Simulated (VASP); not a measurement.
Write an ASE script for VASP 6.6.1 that does the following.

```yaml
Task: equation of state
Functional: revPBE
Dispersion: D3(BJ)
Potentials_or_basis: VASP PAW PBE potentials, release 64 (Zn, Mg, C)
Cutoff: 450 eV
k_mesh: 6 × 6 × 6
Occupations: fermi-dirac, width 0.02 eV
Spin: no spin polarisation
Further_INCAR_settings: ADDGRID = .TRUE.; ALGO = Normal; EDIFF = 1.00e-07
```

The structure of Mg3ZnC lies in Mg3ZnC.xyz:

```xyz
5
Lattice="4.4395070000 0.0814040000 -0.0682190000 0.0814040000 4.3978950000 0.0470680000 -0.0682190000 0.0470680000 4.3866490000" Properties=species:S:1:pos:R:3 pbc="T T T"
Zn     0.0000000000      0.0000000000      0.0000000000
Mg     2.1856440000      0.0642360000      2.1592150000
Mg     2.2604555000      2.2396495000     -0.0105755000
Mg     0.0065925000      2.2224815000      2.2168585000
C      2.2263460000      2.2631835000      2.1827490000
```

The cell comes from a database or a generator and needn't be the stable form of this composition.

The cell isn't the ideal one: cell strained at random at fixed volume.

The input as run:

run.py

```python
from ase.calculators.vasp import Vasp
from ase.eos import EquationOfState
from ase.io import Trajectory
from ase.io import read
from ase.units import GPa

atoms = read('Mg3ZnC.xyz')
calc = Vasp(
    directory='calc',
    xc='revpbe',
    pp='PBE',
    setups='recommended',
    prec='Accurate',
    encut=450,
    ediff=1e-07,
    ismear=-1,
    sigma=0.02,
    lreal=False,
    lasph=True,
    nelm=60,
    algo='Normal',
    isif=2,
    lwave=False,
    lcharg=False,
    ivdw=12,
    addgrid=True,
    kpts=[6, 6, 6],
    gamma=True,
)
atoms.calc = calc
cell = atoms.cell.copy()
volumes, energies = [], []
traj = Trajectory('eos.traj', 'w')
for x in [0.94, 0.96, 0.98, 1.0, 1.02, 1.04, 1.06]:
    atoms.set_cell(cell * x ** (1 / 3), scale_atoms=True)
    volumes.append(atoms.get_volume())
    energies.append(atoms.get_potential_energy())
    traj.write(atoms)
    print(f'{x:5.2f} {volumes[-1]:12.5f} {energies[-1]:14.6f}')

v0, e0, B = EquationOfState(volumes, energies, eos='murnaghan').fit()
print(f'V0 = {v0:.4f} A^3, E0 = {e0:.6f} eV, B = {B / GPa:.2f} GPa')
```

Potentials or basis: VASP PAW PBE potentials, release 64 (Zn, Mg, C).

Command:

```sh
$ python run.py
```

It gave:

| Quantity | Value |
| --- | --- |
| Equilibrium volume | 16.04 Å³/atom (rough: see the caveat) |
| Bulk modulus at fixed shape and positions | 70 GPa (rough) |

Caveat: the cutoff is under 1.25 times the usual one of these potentials, so pressure, stress and relaxed cells hold a basis-set (Pulay) error; the minimum lies near or beyond the end of the volumes run; the cell was scaled at fixed shape and fractional positions, which overstates the stiffness of a crystal with free parameters, most of all of layers and chains; the PAW data sets were made with another functional, which shifts forces and pressure a little.

It took 19 min on 1 thread of AMD EPYC 7R13 Processor (Zen 3) (shared host), peak memory 0.33 GiB.
